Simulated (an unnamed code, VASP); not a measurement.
**RbCl in two plane-wave programs**

Wanted: the spread between two codes on one cell, functional and k mesh. The cell is taken from a series of runs on this material, whose earlier steps may have relaxed, scaled, displaced or heated it; both programs get it as it stands.

Calculated with the unnamed code; plane waves, with VASP 6.6.1 beside it; HSE06.

### Step 1. Set-up

It takes space group Fm-3m (No. 225, cubic). The conventional cell has a = 6.548 Å, b = 6.548 Å, c = 6.548 Å, α = 90.00°, β = 90.00°, γ = 90.00°. Nearest to Rb lie 6 Cl at 3.27 Å. Cl has 6 Rb at 3.27 Å nearest. Farther neighbours and most contacts between anions are not listed.

Coordinates:

```cif
data_structure
_symmetry_space_group_name_H-M 'P 1'
_symmetry_Int_Tables_number 1
_cell_length_a 4.6301
_cell_length_b 4.6301
_cell_length_c 4.6301
_cell_angle_alpha 60.000
_cell_angle_beta 60.000
_cell_angle_gamma 60.000
_cell_volume 70.19
loop_
_atom_site_label
_atom_site_type_symbol
_atom_site_fract_x
_atom_site_fract_y
_atom_site_fract_z
_atom_site_occupancy
Rb1 Rb 0.00000 0.00000 0.00000 1
Cl2 Cl 0.50000 0.50000 0.50000 1
```

### Step 2. VASP: single point, HSE06

With cell and atoms fixed, the geometry can't cause a difference; cores, projectors, grids and the points listed under the comparison can.

Lines of VASP's logs that name or quote its potential files are left out.

The run reads the wave functions of an earlier VASP run, which isn't shown here.

File INCAR:

```
SYSTEM = RbCl
PREC = Accurate
ENCUT = 400
EDIFF = 1E-06
NELM = 100
ISMEAR = 0
SIGMA = 0.02
LREAL = .FALSE.
ALGO = Normal
LHFCALC = .TRUE.
AEXX = 0.25
GGA = PE
HFSCREEN = 0.208
LASPH = .TRUE.
NBANDS = 14
PRECFOCK = Fast
LORBIT = 11
LWAVE = .FALSE.
LCHARG = .FALSE.
KPAR = 8
ISIF = 2
```

File POSCAR:

```
RbCl
1.0
    0.0000000000      3.2740000000      3.2740000000
    3.2740000000      0.0000000000      3.2740000000
    3.2740000000      3.2740000000      0.0000000000
Rb Cl
1 1
Direct
    0.0000000000      0.0000000000      0.0000000000
    0.5000000000      0.5000000000      0.5000000000
```

File KPOINTS:

```
Automatic mesh
0
Gamma
4 4 4
0 0 0
```

PAW data sets: Rb_sv and Cl (PBE family, release 64).

Launch:

```bash
$ mpirun -np 8 vasp_std
```

Numbers of over 12 decimals in the logs are rounded to 6 here.

What it wrote:

```text
[banner, memory and clock lines left out]
running    8 mpi-ranks, on    1 nodes
 distrk:  each k-point on    1 cores,    8 groups
 distr:  one band on    1 cores,    1 groups

 POSCAR found type information on POSCAR RbCl
 POSCAR found :  2 types and       2 ions
|                                                                             |
|           W    W    AA    RRRRR   N    N  II  N    N   GGGG   !!!           |
|           W    W   A  A   R    R  NN   N  II  NN   N  G    G  !!!           |
|           W    W  A    A  R    R  N N  N  II  N N  N  G       !!!           |
|           W WW W  AAAAAA  RRRRR   N  N N  II  N  N N  G  GGG   !            |
|           WW  WW  A    A  R   R   N   NN  II  N   NN  G    G                |
|           W    W  A    A  R    R  N    N  II  N    N   GGGG   !!!           |
|                                                                             |
|     For optimal performance we recommend to set                             |
|       NCORE = 2 up to number-of-cores-per-socket                            |
|     NCORE specifies how many cores store one orbital (NPAR=cpu/NCORE).      |
|     This setting can greatly improve the performance of VASP for DFT.       |
|     The default, NCORE=1 might be grossly inefficient on modern             |
|     multi-core architectures or massively parallel machines. Do your        |
|     Unfortunately you need to use the default for GW and RPA                |
|     calculations (for HF NCORE is supported but not extensively tested      |
|     yet).                                                                   |
|                                                                             |

 LDA part: xc-table for (Slater+PW92), standard interpolation
 found WAVECAR, reading the header
 POSCAR, INCAR and KPOINTS ok, starting setup
 FFT: planning ... GRIDC
 FFT: planning ... GRID_SOFT
 FFT: planning ... GRID
 reading WAVECAR
 the WAVECAR file was read successfully
 initial charge from wavefunction
 entering main loop
       N       E                     dE             d eps       ncg     rms          rms(c)
DAV:   1    -0.773167363329E+01   -0.77317E+01   -0.13712E-01   230   0.342E+00    0.926E-01
DAV:   2    -0.773318843477E+01   -0.15148E-02   -0.50499E-03   300   0.537E-01    0.576E-01
DAV:   3    -0.773312061842E+01    0.67816E-04   -0.52707E-04   336   0.137E-01    0.354E-01
DAV:   4    -0.773312976259E+01   -0.91442E-05   -0.84212E-05   336   0.631E-02    0.217E-01
DAV:   5    -0.773313945267E+01   -0.96901E-05   -0.17527E-05   336   0.349E-02    0.133E-01
DAV:   6    -0.773314379007E+01   -0.43374E-05   -0.52145E-06   268   0.217E-02    0.815E-02
DAV:   7    -0.773314569541E+01   -0.19053E-05   -0.20588E-06   190   0.143E-02    0.499E-02
DAV:   8    -0.773314657022E+01   -0.87481E-06   -0.13456E-06   184   0.113E-02
   1 F= -.77331466E+01 E0= -.77331466E+01  d E =-.217432E-50
```

From OUTCAR (step 2):

```text
ion  position               nearest neighbor table
   1  0.000  0.000  0.000-   2 3.27   2 3.27   2 3.27   2 3.27   2 3.27   2 3.27
   2  0.500  0.500  0.500-   1 3.27   1 3.27   1 3.27   1 3.27   1 3.27   1 3.27

  LATTYP: Found a face centered cubic cell.
 ALAT       =     6.5480000000

 Subroutine GETGRP returns: Found 48 space group operations
 (whereof 48 operations were pure point group operations)

The static configuration has the point symmetry O_h .

 Found      8 irreducible k-points:

   k-points           NKPTS =      8   k-points in BZ     NKDIM =     64   number of bands    NBANDS=     14

   dimension x,y,z NGX =    30 NGY =   30 NGZ =   30
   dimension x,y,z NGXF=    60 NGYF=   60 NGZF=   60

   ENCUT  =  400.0 eV  29.40 Ry    5.42 a.u.   7.55  7.55  7.55*2*pi/ulx,y,z

   NELECT =      16.0000    total number of electrons

 k-points in reciprocal lattice and weights: Automatic mesh
   0.00000000  0.00000000  0.00000000       0.016
   0.25000000  0.00000000  0.00000000       0.125
   0.50000000  0.00000000  0.00000000       0.062
   0.25000000  0.25000000  0.00000000       0.094
   0.50000000  0.25000000  0.00000000       0.375
  -0.25000000  0.25000000  0.00000000       0.188
   0.50000000  0.50000000  0.00000000       0.047
  -0.25000000  0.50000000  0.25000000       0.094

  exchange ACFDT corr.  =         0.00000000  see jH, gK, PRB 81, 115126

 average (electrostatic) potential at core
       1 -33.7421       2 -90.4034

 E-fermi :  -2.6002

 k-point     1 :       0.0000    0.0000    0.0000
  band No.  band energies     occupation
    ...
      4     -11.1415      2.00000
      5     -11.1415      2.00000
      6      -2.8092      2.00000
      7      -2.8092      2.00000
      8      -2.8091      2.00000
      9       3.5371      0.00000
     10       6.6086      0.00000
     11       6.6086      0.00000
     12       6.6086      0.00000
     13       7.6939      0.00000
    ...

 k-point     2 :       0.2500    0.0000    0.0000
  band No.  band energies     occupation
    ...
      4     -11.1454      2.00000
      5     -11.1227      2.00000
      6      -3.3068      2.00000
      7      -2.9981      2.00000
      8      -2.9981      2.00000
      9       4.8370      0.00000
     10       6.3397      0.00000
     11       7.4167      0.00000
     12       7.4167      0.00000
     13       8.6289      0.00000
    ...

 k-point     3 :       0.5000    0.0000    0.0000
  band No.  band energies     occupation
    ...
      4     -11.1491      2.00000
      5     -11.1043      2.00000
      6      -3.7193      2.00000
      7      -3.1752      2.00000
      8      -3.1752      2.00000
      9       6.2836      0.00000
     10       6.6176      0.00000
     11       8.9666      0.00000
     12       8.9666      0.00000
     13      10.0707      0.00000
    ...

  Total        0.3833984      0.3833984      0.3833984      0.0000000      0.0000000      0.0000000
  in kB        8.7517500      8.7517500      8.7517500      0.0000000      0.0000000      0.0000000
  external PRESSURE =       8.7517500 kB  Pullay stress =       0.0000000 kB

  energy-cutoff  :      400.00
  volume of cell :       70.19
      direct lattice vectors                 reciprocal lattice vectors
     0.000000000  3.274000000  3.274000000    -0.152718387  0.152718387  0.152718387
     3.274000000  0.000000000  3.274000000     0.152718387 -0.152718387  0.152718387
     3.274000000  3.274000000  0.000000000     0.152718387  0.152718387 -0.152718387

 POSITION                                       TOTAL-FORCE (eV/Angst)
 -----------------------------------------------------------------------------------
      0.00000      0.00000      0.00000        -0.000000     -0.000000     -0.000000
      3.27400      3.27400      3.27400         0.000000      0.000000      0.000000
 -----------------------------------------------------------------------------------
    total drift:                                0.000000      0.000000      0.000000

  FREE ENERGIE OF THE ION-ELECTRON SYSTEM (eV)
  ---------------------------------------------------
  free  energy   TOTEN  =        -7.7331465702 eV

  energy  without entropy=       -7.7331465702  energy(sigma->0) =       -7.73314657

 total charge
# of ion       s       p       d       tot
------------------------------------------
    1        1.942   5.419   0.019   7.380
    2        1.583   3.585   0.000   5.168
--------------------------------------------------
tot          3.524   9.004   0.019  12.548

[... 3 further parts left out ...]
```

The k-mesh is coarse for exact exchange; levels may shift by about 0.1 eV on a finer one.

### Step 3. The unnamed code: single point, HSE06

The unnamed code runs on its default PAW (the set named soft_2) files.

The same cell, functional, mesh and smearing now go to the unnamed code, which takes its cutoff from its data sets.

File input.yaml:

```yaml
crystal:
  lattice:
    - [0.0, 3.274, 3.274]
    - [3.274, 0.0, 3.274]
    - [3.274, 3.274, 0.0]
  atoms:
    - { symbol: Rb, position: [0.0, 0.0, 0.0] }
    - { symbol: Cl, position: [0.5, 0.5, 0.5] }
kpoints:
  mp_grid: { grid: [4, 4, 4] }
  band_path:
    path:
      - [0.0, 0.0, 0.0]
      - [0.5, 0.0, 0.5]
      - [0.625, 0.25, 0.625]
      - [0.375, 0.375, 0.75]
      - [0.5, 0.5, 0.5]
      - [0.5, 0.25, 0.75]
    npoints: 1
hamiltonian:
  xc: hse06
scf:
  occupations: { method: gaussian, width: 0.02 }
  n_extra_bands: 5
output:
  eigenvalues: true
  populations: true
```

Launch:

```bash
$ dft run input.yaml --threads 8 --pin off --max-ram 16384MiB --backend cpu --events-out ev --progress --plain --runs-dir out
```

What it wrote:

```text
scf.n_extra_bands = 5 over 8 filled bands (N_el = 16.0): the run solves 13 bands
Engine: dft, aarch64-unknown-linux-gnu
Pseudopotentials: kind: paw
Pseudopotential: Rb, paw, valence charge 9, recommended cutoff 420 eV (normal), Rb.paw
Pseudopotential: Cl, paw, valence charge 7, recommended cutoff 420 eV (normal), Cl.paw
Functional definition: HSE06
  parameter a = 0.25
  parameter omega = 0.11/bohr
  exchange = pbe_x - a*pbe_x_sr(omega) + a*exact_x_sr(omega)
  correlation = pbe_c
Crystal: 2 atoms, lattice volume = 70.189 Å³
Basis set: ecut = 420 eV, 1363 PW (Γ)
Bands: 13, of which v1, the nominal top of the filled ones, is band 8 counted from 1 (7 counted from 0)
Symmetry: 48 space group operations
Space group: Fm-3m (ITA 225), of the structure as read, at distance tolerance 4.1e-5 Å
k-points: 8 of 64
Non-local potential: Rb, projectors of the file, l = 0: 3, l = 1: 2, l = 2: 2
Non-local potential: Cl, projectors of the file, l = 0: 2, l = 1: 2, l = 2: 2
PAW form: soft (Blöchl's): semilocal exchange-correlation on the pseudo side does not see the compensation charge
PAW frozen core: Rb, regenerated for the run's functional, and the local potential with it (the file was generated under x = pbe(κ = 0.804, μ = 0.219515), c = pbe(β = 0.066725))
PAW frozen core: Cl, regenerated for the run's functional, and the local potential with it (the file was generated under x = pbe(κ = 0.804, μ = 0.219515), c = pbe(β = 0.066725))
PAW one-centre angular grid: Rb, 110 points (default); XC on 64 Gauss nodes
PAW one-centre angular grid: Cl, 110 points (default); XC on 64 Gauss nodes
Initial density: superposition of atomic densities (neutral atoms: chi_scale 0, normalization atom), corrected by the library's trained network
Initial wavefunctions: pseudopotential atomic-orbital guess
Functional: x = pbe(κ = 0.804, μ = 0.219515), c = pbe(β = 0.066725), warm-up for x = pbe(κ = 0.804, μ = 0.219515) + 0.25 (exact − pbe) at short range (hse, ω = 0.207870 Å⁻¹), c = pbe(β = 0.066725); HSE06 as pw.x's `hse` composes it (authors' and Libxc's form: `xc: wpbeh`)
SCF iter   1: F=—  HF=-4350.747393 eV  |F-HF|=—  |Δ(HF+E_count)|=         —  Δρ=1.00e-3  dr2=7.86e-4  ethr=1.77e-3  ⟨swp⟩=2.4  Hψ=767  notcnv=0
preconditioner: auto → none  [insulator: Δε(μ)=5.039 eV  Ē_g=14.194 eV  σ=0.020 eV  W_gap=1.00  n_scr=14 (ndim 8)  ℏωp=16.6 eV  f_vac=0.096  D(μ)=0.00/eV (n_scr^D=0)]
iter 2 solved again at ethr=2.12e-7 eV; its pass at ethr=4.91e-6 eV (dr2=3.40e-5 eV) is discarded
SCF iter   2: F=-4350.747127 eV  HF=-4350.747139 eV  |F-HF|=1.18e-5  |Δ(HF+E_count)|=   2.55e-4  Δρ=2.39e-4  dr2=3.25e-5  ethr=2.12e-7  ⟨swp⟩=2.5  Hψ=463  notcnv=0  defer=1
SCF 1 stopped early in 2 iterations: F = -4350.747127 eV  dr2 = 3.25e-5
  greatest PAW one-centre occupation: 0.973 electrons in one spin orbital (limit 2), on the Rb atom at site 0 (counted from 0), in its partial waves of l = 0
Initial density: handed on by an earlier stage of this run
Initial wavefunctions: those handed on with the density
Functional: x = pbe(κ = 0.804, μ = 0.219515) + 0.25 (exact − pbe) at short range (hse, ω = 0.207870 Å⁻¹), c = pbe(β = 0.066725); HSE06 as pw.x's `hse` composes it (authors' and Libxc's form: `xc: wpbeh`)
Exchange kernel: α = 0.2500, screened, ω = 0.2079 Å⁻¹, Wigner–Seitz truncation, v(0) = 1040.7733 eV·Å³, q-mesh 4×4×4, nearest image of the exchange supercell L = 18.52 Å, pair-density grid 18×18×18, without the augmentation charges, whose exchange is taken in its separable form by FFT convolution over the k-point mesh (sized by the pseudopotential files, 27×27×27 at the most), smooth part of the exact exchange by density-matrix convolution
Frozen-core exchange: fock
SCF iter   1: F=—  HF=-4354.014384 eV  |F-HF|=—  |Δ(HF+E_count)|=         —  Δρ=2.21e-3  dr2=3.06e-3  ethr=2.03e-6  ⟨swp⟩=7.1  Hψ=509  notcnv=0
preconditioner: auto → none  [insulator: Δε(μ)=6.358 eV  Ē_g=16.010 eV  σ=0.020 eV  W_gap=1.00  n_scr=14 (ndim 8)  ℏωp=16.6 eV  f_vac=0.098  D(μ)=0.00/eV (n_scr^D=0)]
SCF iter   2: F=—  HF=-4354.013568 eV  |F-HF|=—  |Δ(HF+E_count)|=   8.16e-4  Δρ=1.07e-3  dr2=5.82e-4  ethr=2.03e-6  ⟨swp⟩=3.0  Hψ=265  notcnv=0
SCF iter   3: F=—  HF=-4354.014920 eV  |F-HF|=—  |Δ(HF+E_count)|=   1.35e-3  Δρ=3.28e-4  dr2=1.08e-4  ethr=2.03e-6  ⟨swp⟩=3.2  Hψ=229  notcnv=0
SCF iter   4: F=-4354.014893 eV  HF=-4354.014893 eV  |F-HF|=2.78e-7  |Δ(HF+E_count)|=   2.70e-5  Δρ=3.20e-5  dr2=1.35e-6  ethr=6.37e-7  ⟨swp⟩=3.0  Hψ=193  notcnv=0
SCF 2 stopped early in 4 iterations: F = -4354.014893 eV  dr2 = 1.35e-6
hybrid outer 1: dexx = +1.604e-3 eV, tail = 4.61e-6 eV
Exchange kernel: α = 0.2500, screened, ω = 0.2079 Å⁻¹, Wigner–Seitz truncation, v(0) = 1040.7733 eV·Å³, q-mesh 4×4×4, nearest image of the exchange supercell L = 18.52 Å, pair-density grid 18×18×18, without the augmentation charges, whose exchange is taken in its separable form by FFT convolution over the k-point mesh (sized by the pseudopotential files, 27×27×27 at the most), smooth part of the exact exchange by density-matrix convolution
Frozen-core exchange: fock
SCF iter   1: F=—  HF=-4354.014896 eV  |F-HF|=—  |Δ(HF+E_count)|=         —  Δρ=2.12e-5  dr2=5.15e-7  ethr=1.44e-7  ⟨swp⟩=5.1  Hψ=295  notcnv=0
preconditioner: auto → none  [insulator: Δε(μ)=6.350 eV  Ē_g=16.012 eV  σ=0.020 eV  W_gap=1.00  n_scr=14 (ndim 8)  ℏωp=16.6 eV  f_vac=0.106  D(μ)=0.00/eV (n_scr^D=0)]
iter 2 solved again at ethr=5.18e-11 eV; its pass at ethr=3.06e-9 eV (dr2=8.29e-9 eV) is discarded
SCF iter   2: F=-4354.014896 eV  HF=-4354.014896 eV  |F-HF|=5.14e-10  |Δ(HF+E_count)|=   9.54e-8  Δρ=4.62e-6  dr2=1.57e-8  ethr=5.18e-11  ⟨swp⟩=3.0  Hψ=420  notcnv=0
SCF 3 converged in 2 iterations: F = -4354.014896 eV  dr2 = 1.57e-8
hybrid outer 2: dexx = +7.529e-8 eV, tail = 3.32e-8 eV, Δε = 1.21e-3 eV (about 1.30e-4 eV left of the loop's levels)
NSCF: frozen V_eff on 6 k-points
hybrid SCF converged: 2 outer / 6 inner (+2 warm-up), last move |dexx| = 7.53e-8 eV, tail = 3.32e-8 eV
Stability not checked: this state was not tested for a lower state beside it, because the functional holds exact exchange (a hybrid, or Hartree-Fock), whose exchange loop this test does not read (fock_operator; see scf.lower_state_search)
Free energy (F): -4354.014896 eV
Frozen-core exchange: fock
Harris-Foulkes:  -4354.014896 eV  (|F-HF|=5.14e-10)
Internal energy: -4354.014896 eV  (E = F + TS)
E sigma→0 (E₀):  -4354.014896 eV
Fermi energy:    3.293407 eV
--- Per-component energies (eV) ---
  E_band       = -127.773439
  E_kinetic    = 355.343665
  E_local      = -802.504252  (includes V_loc(G=0)·N_el)
  E_nonlocal   = 200.887045
  E_hartree    = 218.644658
  E_xc         = -191.999108
  E_vxc        = -208.012076  (∫ρ·V_xc dr)
  E_exx        = -35.411520  (= α·E_x^exact, valence–valence)
  E_paw        = -3292.156402  (= ΣΔE_a)
  E_vpaw       = -39.954930  (= ΣTr[D̂ρ^β])
  E_aug_tail   = 0.000089  (compensation charges beyond the density's cutoff)
  E_ewald      = -806.338818
  E_core_change = -0.480252  (= ΣΔE_core)
  E_smearing   = -0.000000  (= −TS)
  E_closure    = -0.000000  (closes the sum)
  Σ components = -4354.014896   (vs F -4354.014896, Δ=0.00e0)
--- Band table (eV; the first three rows and the last of 8) ---
  k-point 0: bands = [... 4 lower, -8.2211, 0.1185, 0.1185, 0.1185, 6.4682, 9.5333, 9.5333, 9.5333, ... 1 higher]
  k-point 1: bands = [... 4 lower, -8.2020, -0.3775, -0.0694, -0.0694, 7.7692, 9.2649, 10.3377, 10.3377, ... 1 higher]
  k-point 2: bands = [... 4 lower, -8.1833, -0.7888, -0.2456, -0.2456, 9.2147, 9.5489, 11.8973, 11.8973, ... 1 higher]
  k-point 7: bands = [... 4 lower, -8.2018, -0.3539, -0.1263, -0.1263, 9.1564, 9.1564, 11.0307, 11.0974, ... 1 higher]
--- Löwdin populations: 2 sites ---
  site symbol       q [e]
     0     Rb      8.2076
     1     Cl      7.7401
  spilling = 0.003268 (of n_electrons = 16.000000)
```

Run time: 9.7 s. Hardware: 8 threads of Arm Neoverse N1, shared host; peak memory 0.74 GiB.

The column dr2 measures how far the density is from self-consistency, as an energy; F and HF (Harris–Foulkes) agree once it is small.

### Step 4. Differences

Known differences besides the potentials themselves: exact exchange at q = 0 is treated differently, which shows on coarse meshes; VASP keeps PBE cores, the unnamed code makes them for the functional; the cutoff is 420 eV in the unnamed code and 400 eV in VASP; VASP takes a coarser grid for exact exchange (PRECFOCK = Fast). Total energies have different zeros and are not compared.

Both answers:

```tsv
quantity	unnamed code	VASP	difference
gap on the k mesh (eV)	6.350	6.346	+0.003
```

A gap on the mesh is an upper bound, since the band edges may lie between its points.

### Step 5. Results

| Property | Result |
| --- | --- |
| difference in gap on the k mesh (single point, HSE06) | 0.0035 eV |

What this shows: The difference in gap on the k mesh is 0.0035 eV (single point, HSE06), within the 0.08 eV picked in this series as the mark of a large difference. How closely two codes agree says nothing of how well the functional describes the real material.

[Lines on the potential files, build, host, timing and source positions are cut from VASP's logs without a mark.]

[Logs are printed without paths, hosts, clocks, repeated set-up lines and the standing remarks that a program may print on its own settings, such as how far it seeks lower states.]

[Hosts, paths, dates, database ids (printed as entryN), source tags and the programs' standing remarks are cut or masked in the printed files.]

[VASP runs that did not converge can be left out without a line of their own.]
